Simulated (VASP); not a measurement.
# CdFe: a set of VASP runs, part 3 of 3

How do the results for CdFe move with the method? The cell is invented: it takes the structure of a Materials Project entry for MgCd (space group 164 there), with some of its atoms replaced by other elements, volume scaled by an estimate. It may not be a known or stable phase. Left out of this account: 1 further run (relaxation: it ended without a result to show).

VASP 6.6.1, plane waves and PAW; the level of theory is named at each step.

So far, pressure (GPa): step 2 (relaxation of the start cell) 0.00640; step 3 (second relaxation) -0.0140; step 4 (reference run) -0.0189.

**6. Core-level energies (r2SCAN + SOC), changed input**

This step: r2SCAN, spin-orbit coupling, spin-polarised from a noncollinear start; plane waves and PAW (Cd, Fe); invented cell (VASP 6.6.1).

Core levels shift with the potential at each site, so they tell like atoms on unlike sites apart. r2SCAN adds the kinetic-energy density, costs more than a GGA and is run with LASPH. Some settings are moved from the usual, to see what they do.

File INCAR:

```
SYSTEM = CdFe
PREC = Accurate
ENCUT = 400
EDIFF = 1E-05
NELM = 100
ISMEAR = -5
SIGMA = 0.01
LREAL = .FALSE.
ALGO = Normal
METAGGA = R2SCAN
LASPH = .TRUE.
LNONCOLLINEAR = .TRUE.
MAGMOM = 0 0 -0 0 0 -0 -1.612 0.429 -0.675 0.534 -0.062 -0.329
NBANDS = 52
GGA_COMPAT = .FALSE.
LSORBIT = .TRUE.
LORBMOM = .TRUE.
ISYM = -1
LMAXMIX = 4
LORBIT = 11
LWAVE = .FALSE.
LCHARG = .FALSE.
KPAR = 2
ICORELEVEL = 1
```

File POSCAR:

```
CdFe
1.0
    2.9397795890      0.0000000000      0.0000000000
   -1.4698897945      2.5459239069      0.0000000000
    0.0000000000      0.0000000000      9.0044922567
Cd Fe
2 2
Direct
    0.6666666700      0.3333333300      0.8494821704
    0.3333333300      0.6666666700      0.1505178296
    0.3333333300      0.6666666700      0.5924889712
    0.6666666700      0.3333333300      0.4075110288
```

File KPOINTS:

```
Automatic mesh
0
Gamma
8 8 3
0 0 0
```

The projector-augmented-wave data sets are Cd and Fe (PBE family, release 64).

Launch:

```console
> mpirun -np 2 vasp_ncl
```

The log of the run:

```text
[banner, memory and clock lines left out]
running    2 mpi-ranks, on    1 nodes
[...]
|                                                                             |
|               ----> ADVICE to this user running VASP <----                  |
|                                                                             |
|     You enforced a specific xc type in the INCAR file but a different       |
|     [... a line on the potential file left out ...]
|     I HOPE YOU KNOW WHAT YOU ARE DOING!                                     |
|                                                                             |

 LDA part: xc-table for (None), standard interpolation
 POSCAR, INCAR and KPOINTS ok, starting setup
[...]
entering main loop
       N       E                     dE             d eps       ncg     rms          rms(c)
DAV:   1     0.308414553621E+03    0.30841E+03   -0.16112E+04 19968   0.149E+03
DAV:   2    -0.425307522066E+02   -0.35095E+03   -0.32826E+03 20140   0.404E+02
DAV:   3    -0.774647266638E+02   -0.34934E+02   -0.32105E+02 23152   0.156E+02
DAV:   4    -0.787090235029E+02   -0.12443E+01   -0.12245E+01 22980   0.306E+01
DAV:   5    -0.787299711979E+02   -0.20948E-01   -0.20920E-01 22336   0.352E+00    0.170E+01
 hard stop encountered!  aborting job ...
|                                                                             |
|           W    W    AA    RRRRR   N    N  II  N    N   GGGG   !!!           |
|           W    W   A  A   R    R  NN   N  II  NN   N  G    G  !!!           |
|           W    W  A    A  R    R  N N  N  II  N N  N  G       !!!           |
|           W WW W  AAAAAA  RRRRR   N  N N  II  N  N N  G  GGG   !            |
|           WW  WW  A    A  R   R   N   NN  II  N   NN  G    G                |
|           W    W  A    A  R    R  N    N  II  N    N   GGGG   !!!           |
|                                                                             |
|     The electronic self-consistency was not achieved in the given           |
|     number of steps (NELM). The forces and other quantities evaluated       |
|     might not be reliable so examine the results carefully. If you find     |
|     spurious results, we suggest increasing NELM, if you were close to      |
|     convergence or switching to a different ALGO or adjusting the           |
|     density mixing parameters otherwise.                                    |
|                                                                             |

 soft stop encountered!  aborting job ...
```

Elapsed: 11 min, on 2 MPI ranks of Intel Xeon 6975P-C (Granite Rapids), shared host.

The run was stopped at its time limit, by a STOPCAR file.

With tetrahedra SIGMA is not used.

**7. A single point (PBE + D2, atoms displaced, through ASE)**

This step: PBE with D2, spin-polarised from an antiferromagnetic start; plane waves and PAW (Cd, Fe); invented cell (VASP 6.6.1).

A single point gives energy, forces and stress at these settings. A dispersion term adds the long-range attraction that semilocal functionals lack. D2 adds a pairwise C6 term with fixed coefficients.

File run.py:

```python
import numpy as np
from ase.calculators.vasp import Vasp
from ase import Atoms
from ase.dft.bandgap import bandgap

atoms = Atoms(['Cd', 'Cd', 'Fe', 'Fe'],
              cell=[[2.93977959, 0.0, -0.0], [-1.46988979, 2.54592391, 0.0], [0.0, 0.0, 9.00449226]],
              scaled_positions=[[0.664893, 0.330259, 0.848009], [0.326033, 0.663422, 0.14784], [0.328882, 0.65756, 0.593121], [0.692179, 0.336267, 0.41237]],
              pbc=True)

calc = Vasp(
    xc='pbe',
    pp='PBE',
    prec='Accurate',
    encut=400,
    ediff=1e-06,
    nelm=100,
    ismear=1,
    sigma=0.1,
    lreal=False,
    algo='Normal',
    ivdw=10,
    nbands=28,
    ispin=2,
    lmaxmix=4,
    lorbit=11,
    lwave=False,
    lcharg=False,
    kpar=2,
    isif=2,
    pp_version='64',
    setups={'Cd': '', 'Fe': ''},
    kpts=(10, 10, 3),
    gamma=True,
    txt='vasp.out',
    magmom=[0.0, 0.0, 3.0, -3.0],
)
atoms.calc = calc

print("energy (eV):", round(atoms.get_potential_energy(), 6))
print("Fermi level (eV):", round(calc.get_fermi_level(), 4))
print("forces (eV/A):")
print(np.round(atoms.get_forces(), 4))
print("stress (GPa, Voigt, tension positive):", np.round(atoms.get_stress() * 160.21766, 3))
print("magnetic moment (muB):", round(atoms.get_magnetic_moment(), 3))
gap, p1, p2 = bandgap(calc, direct=False)
print("gap on the mesh (eV):", round(gap, 4))
```

Launch:

```console
> export ASE_VASP_COMMAND="mpirun -np 2 vasp_std"
> python run.py
```

The log of the run:

```text
energy (eV): -18.189172
Fermi level (eV): 3.7926
forces (eV/A):
[[ 7.000e-04 -5.800e-03 -2.780e-01]
 [ 2.860e-02  7.300e-03  4.335e-01]
 [ 1.462e-01  7.560e-02  5.851e-01]
 [-1.754e-01 -7.710e-02 -7.406e-01]]
stress (GPa, Voigt, tension positive): [ 3.703  4.219  0.523 -0.167 -0.412 -0.601]
magnetic moment (muB): -0.053
gap on the mesh (eV): 0.0
```

Wall time 2.6 min (2 MPI ranks); peak memory 0.76 GiB; 5.1 min of CPU time.

ASE turned this into the INCAR:

```
ENCUT = 400.000000
SIGMA = 0.100000
EDIFF = 1.00e-06
ALGO = Normal
GGA = PE
PREC = Accurate
ISIF = 2
ISMEAR = 1
ISPIN = 2
KPAR = 2
LMAXMIX = 4
LORBIT = 11
NBANDS = 28
NELM = 100
IVDW = 10
MAGMOM = 2*0.0000 1*3.0000 1*-3.0000
LCHARG = .FALSE.
LWAVE = .FALSE.
LREAL = .FALSE.
```

The KPOINTS that ASE wrote:

```
KPOINTS created by Atomic Simulation Environment
0
Gamma
10 10 3
0 0 0
```

vasp.out:

```text
[... set-up lines as in an earlier step ...]
 entering main loop
       N       E                     dE             d eps       ncg     rms          rms(c)
DAV:   1     0.306470257627E+03    0.30647E+03   -0.16477E+04 17024   0.134E+03
DAV:   2    -0.334537558992E+00   -0.30680E+03   -0.29029E+03 17076   0.352E+02
DAV:   3    -0.183703945628E+02   -0.18036E+02   -0.17496E+02 19200   0.109E+02
DAV:   4    -0.186603851424E+02   -0.28999E+00   -0.28927E+00 19152   0.136E+01
DAV:   5    -0.186638954617E+02   -0.35103E-02   -0.35098E-02 19012   0.140E+00    0.138E+01
DAV:   6    -0.178756977460E+02    0.78820E+00   -0.24943E+01 19068   0.484E+01    0.136E+01
DAV:   7    -0.164616312498E+02    0.14141E+01   -0.18838E+01 22956   0.326E+01    0.823E+00
DAV:   8    -0.175534348060E+02   -0.10918E+01   -0.85901E+00 24816   0.263E+01    0.179E+01
DAV:   9    -0.162915829137E+02    0.12619E+01   -0.68120E+00 24960   0.245E+01    0.381E+00
DAV:  10    -0.162781991369E+02    0.13384E-01   -0.31540E-01 20612   0.468E+00    0.169E+00
DAV:  11    -0.162721692439E+02    0.60299E-02   -0.23091E-02 22564   0.143E+00    0.782E-01
DAV:  12    -0.162706024023E+02    0.15668E-02   -0.13290E-02 23848   0.105E+00    0.252E-01
DAV:  13    -0.162710924888E+02   -0.49009E-03   -0.11469E-03 21504   0.304E-01    0.177E-01
DAV:  14    -0.162712509107E+02   -0.15842E-03   -0.51690E-04 23700   0.181E-01    0.855E-02
DAV:  15    -0.162712671737E+02   -0.16263E-04   -0.17030E-04 23952   0.113E-01    0.310E-02
DAV:  16    -0.162712655542E+02    0.16195E-05   -0.29446E-05 20668   0.396E-02    0.134E-02
DAV:  17    -0.162712663368E+02   -0.78255E-06   -0.34461E-06 13388   0.181E-02
   1 F= -.18187962E+02 E0= -.18189172E+02  d E =0.363023E-02  mag=    -0.0528
```

Parts of OUTCAR (step 7):

```text
   k-points           NKPTS =    152   k-points in BZ     NKDIM =    152   number of bands    NBANDS=     28

   NELECT =      40.0000    total number of electrons

 E-fermi :   3.7926

 spin component 1
 k-point     1 :       0.0000    0.0000    0.0000
  band No.  band energies     occupation
    ...
     15       1.2534      1.00000
     16       1.2606      1.00000
     17       1.4834      1.00000
     18       1.5292      1.00000
     19       2.3247      1.00000
     20       3.9380     -0.02963
     21       3.9620     -0.01881
     22       4.2676     -0.00000
     23       4.5577     -0.00000
     24       4.5657     -0.00000
    ...

 k-point     2 :       0.1000   -0.0000    0.0000
  band No.  band energies     occupation
    ...
     16       1.3413      1.00000
     17       1.3887      1.00000
     18       1.5424      1.00000
     19       2.6001      1.00000
     20       3.7119      0.99168
     21       4.0158     -0.00352
     22       4.0219     -0.00277
     23       4.5568     -0.00000
     24       5.0742     -0.00000
     25       5.9648      0.00000
    ...

  Number of pair interactions contributing to vdW energy:   77815

  Edisp (eV):   -1.91670

  Total      -1.55769    -1.77480    -0.22008     0.25284     0.07033     0.17328
  in kB     -37.03168   -42.19310    -5.23194     6.01085     1.67209     4.11937
  external pressure =      -28.15 kB  Pullay stress =        0.00 kB

 POSITION                                       TOTAL-FORCE (eV/Angst)
 -----------------------------------------------------------------------------------
      1.46919      0.84081      7.63589         0.000669     -0.005775     -0.277975
     -0.01669      1.68902      1.33122         0.028576      0.007327      0.433497
      0.00030      1.67410      5.34075         0.146180      0.075596      0.585107
      1.54058      0.85611      3.71318        -0.175426     -0.077149     -0.740629
 -----------------------------------------------------------------------------------
    total drift:                                0.000241      0.000916      0.002733

  FREE ENERGIE OF THE ION-ELECTRON SYSTEM (eV)
  ---------------------------------------------------
  free  energy   TOTEN  =       -18.1879619377 eV

  energy  without entropy=      -18.1915921701  energy(sigma->0) =      -18.18917202

 magnetization (x)
# of ion       s       p       d       tot
------------------------------------------
    1       -0.012  -0.011   0.001  -0.021
    2        0.012   0.011  -0.000   0.023
    3        0.018   0.004   2.169   2.191
    4       -0.018  -0.003  -2.228  -2.250
--------------------------------------------------
tot         -0.000   0.002  -0.059  -0.057

[... 2 parts as in an earlier step ...]

[... 19 further parts left out ...]
```

Dispersion corrections of this kind ignore metallic screening and tend to overbind metals.

This step gave:

```
SCF cycles                                        : 17
irreducible k-points                              : 152
symmetry operations                               : 1
free energy (TOTEN)                               : -18.19 eV
energy at zero smearing                           : -18.19 eV
Fermi energy                                      : 3.793 eV
pressure                                          : -2.815 GPa
moment of the cell, from the last line of the log : -0.0528 μB
```

Spin moment in the PAW sphere by atom:

```tsv
atom	spin moment in the PAW sphere (μB)
Cd1	-0.02
Cd2	0.02
Fe3	2.19
Fe4	-2.25
```

Force by atom:

```tsv
atom	x (eV/Å)	y (eV/Å)	z (eV/Å)	size
Cd1	0.001	-0.006	-0.278	0.278
Cd2	0.029	0.007	0.433	0.434
Fe3	0.146	0.076	0.585	0.608
Fe4	-0.175	-0.077	-0.741	0.765
```

The pressure is -2.82 GPa and the largest force 0.765 eV/Å, so the cell is not at a minimum at these settings.

**8. Relaxing cell and atoms (PBEsol, through ASE)**

This step: PBEsol, spin-polarised from a noncollinear start; plane waves and PAW (Cd_sv_GW, Fe_sv_GW); invented cell (VASP 6.6.1).

The start need not lie at this functional's minimum. ISIF = 3 frees volume, shape and positions, and EDIFFG sets the threshold on forces and stress at which the search stops. PBEsol restores the gradient expansion of exchange and is tuned for the cells of solids.

File run.py:

```python
import numpy as np
from ase.calculators.vasp import Vasp
from ase.io import read

atoms = read('CdFe.cif')

calc = Vasp(
    xc='pbesol',
    pp='PBE',
    prec='Accurate',
    encut=510,
    ediff=1e-06,
    nelm=100,
    ismear=0,
    sigma=0.01,
    lreal=False,
    algo='Normal',
    lnoncollinear=True,
    nbands=88,
    gga_compat=False,
    lasph=True,
    isym=-1,
    lmaxmix=4,
    lorbit=11,
    lwave=False,
    lcharg=False,
    kpar=2,
    ibrion=2,
    nsw=60,
    isif=3,
    ediffg=-0.01,
    pp_version='64',
    setups={'Cd': '_sv_GW', 'Fe': '_sv_GW'},
    kpts=(8, 8, 3),
    gamma=True,
    txt='vasp.out',
    custom={'MAGMOM': '0 -0 0 0 0 0 -0.14 0.264 -0.115 -0.35 2.006 -1.363'},
)
atoms.calc = calc

print("energy (eV):", round(atoms.get_potential_energy(), 6))
print("Fermi level (eV):", round(calc.get_fermi_level(), 4))
print("forces (eV/A):")
print(np.round(atoms.get_forces(), 4))
print("stress (GPa, Voigt, tension positive):", np.round(atoms.get_stress() * 160.21766, 3))
print("cell (A, degrees):", np.round(atoms.cell.cellpar(), 4))
print("volume (A^3):", round(atoms.get_volume(), 4))
print("positions:")
print(np.round(atoms.get_scaled_positions(), 5))
```

File CdFe.cif:

```cif
data_CdFe
_cell_length_a 2.93977959
_cell_length_b 2.93977968
_cell_length_c 9.00449226
_cell_angle_alpha 90.00000000
_cell_angle_beta 90.00000000
_cell_angle_gamma 119.99999901
_space_group_name_H-M_alt 'P1'
_space_group_name_Hall 'P 1'
_space_group_IT_number 1
loop_
_space_group_symop_operation_xyz
'x,y,z'
loop_
_atom_site_label
_atom_site_type_symbol
_atom_site_symmetry_multiplicity
_atom_site_Wyckoff_symbol
_atom_site_fract_x
_atom_site_fract_y
_atom_site_fract_z
_atom_site_occupancy
Cd1 Cd 1 a 0.6666666700 0.3333333300 0.8494821704 1
Cd2 Cd 1 a 0.3333333300 0.6666666700 0.1505178296 1
Fe1 Fe 1 a 0.3333333300 0.6666666700 0.5924889712 1
Fe2 Fe 1 a 0.6666666700 0.3333333300 0.4075110288 1
```

Potentials, in the order of the species: Cd_sv_GW and Fe_sv_GW (PBE family, release 64).

Launch:

```console
> export ASE_VASP_COMMAND="mpirun -np 2 vasp_ncl"
> python run.py
```

The job ended after 11 min (2 MPI ranks).

The INCAR that ASE wrote:

```
ENCUT = 510.000000
SIGMA = 0.010000
EDIFF = 1.00e-06
EDIFFG = -1.00e-02
ALGO = Normal
GGA = PS
PREC = Accurate
IBRION = 2
ISIF = 3
ISMEAR = 0
ISYM = -1
KPAR = 2
LMAXMIX = 4
LORBIT = 11
NBANDS = 88
NELM = 100
NSW = 60
LASPH = .TRUE.
LCHARG = .FALSE.
LWAVE = .FALSE.
LNONCOLLINEAR = .TRUE.
GGA_COMPAT = .FALSE.
LREAL = .FALSE.
MAGMOM = 0 -0 0 0 0 0 -0.14 0.264 -0.115 -0.35 2.006 -1.363  # <Custom ASE key>
```

The KPOINTS that ASE wrote:

```
KPOINTS created by Atomic Simulation Environment
0
Gamma
8 8 3
0 0 0
```

VASP's own log, vasp.out:

```text

```

The run was cut off at its time limit.

More ranks or a longer limit would be the way on.

**9. Summary of results**

* relaxed volume (PBE, 10×10×3 mesh, ferromagnetic start): 16.85 Å³/atom
* relaxed conventional cell a, b, c (PBE, 10×10×3 mesh, ferromagnetic start): 2.940, 2.940, 9.004 Å; angles 90.0, 90.0, 120.0°
* space group after relaxing, within 0.02 Å (held by the run) (PBE, 10×10×3 mesh, ferromagnetic start): P-3m1 (No. 164)
* pressure (PBE, 10×10×3 mesh, ferromagnetic start): -0.0189 GPa
* moment of the cell (PBE, 10×10×3 mesh, ferromagnetic start): 5.21 μB
* largest site moment (PBE, 10×10×3 mesh, ferromagnetic start): 2.62 μB on Fe3
* pressure (PBE + D2, 10×10×3 mesh, atoms displaced, antiferromagnetic start): -2.82 GPa (xx, yy, zz: -3.70, -4.22, -0.52)
* moment of the cell (PBE + D2, 10×10×3 mesh, atoms displaced, antiferromagnetic start): -0.0528 μB
* largest site moment (PBE + D2, 10×10×3 mesh, atoms displaced, antiferromagnetic start): -2.25 μB on Fe4

What this shows: Total energies from different functionals or data sets have different zeros and can't be compared. Not obtained: core-level energies (r2SCAN + SOC), changed input, because the run hit its time limit. Relaxation of the start cell: The cell grew by 5.2 % in volume. First to last step the energy falls by 1.010 eV; the largest move, 0.33 Å, is that of Fe3 and 1 other atom alike. Relaxation of the start cell: Of the spin moment in the PAW sphere by atom, the largest in size is 2.62 μB, on Fe3. A single point (PBE + D2, atoms displaced, through ASE): Of the spin moment in the PAW sphere by atom, the largest in size is -2.25 μB, on Fe4. Spin-orbit coupling is left out; it would split some degenerate bands. The k-sampling is coarse for a metal, so the Fermi level, moments, pressures and the shape of the cell carry errors. Only the typed magnetic starts were tried, so the magnetic ground state may differ and with it the other results. No search among competing phases was made. All values are for a static lattice at zero temperature.

[Lines on the potential files, build, host, timing and source positions are cut from VASP's logs without a mark.]

[Logs are printed without paths, hosts, clocks, repeated set-up lines and the standing remarks that a program may print on its own settings, such as how far it seeks lower states.]

[Hosts, paths, dates, database ids (printed as entryN), source tags and the programs' standing remarks are cut or masked in the printed files.]

[A measured line is paired with the nearest computed mode of its activity, which favours agreement.]

[In band tables of VASP the shares of atoms and orbitals are scaled to a sum of 1 inside the atoms' spheres.]
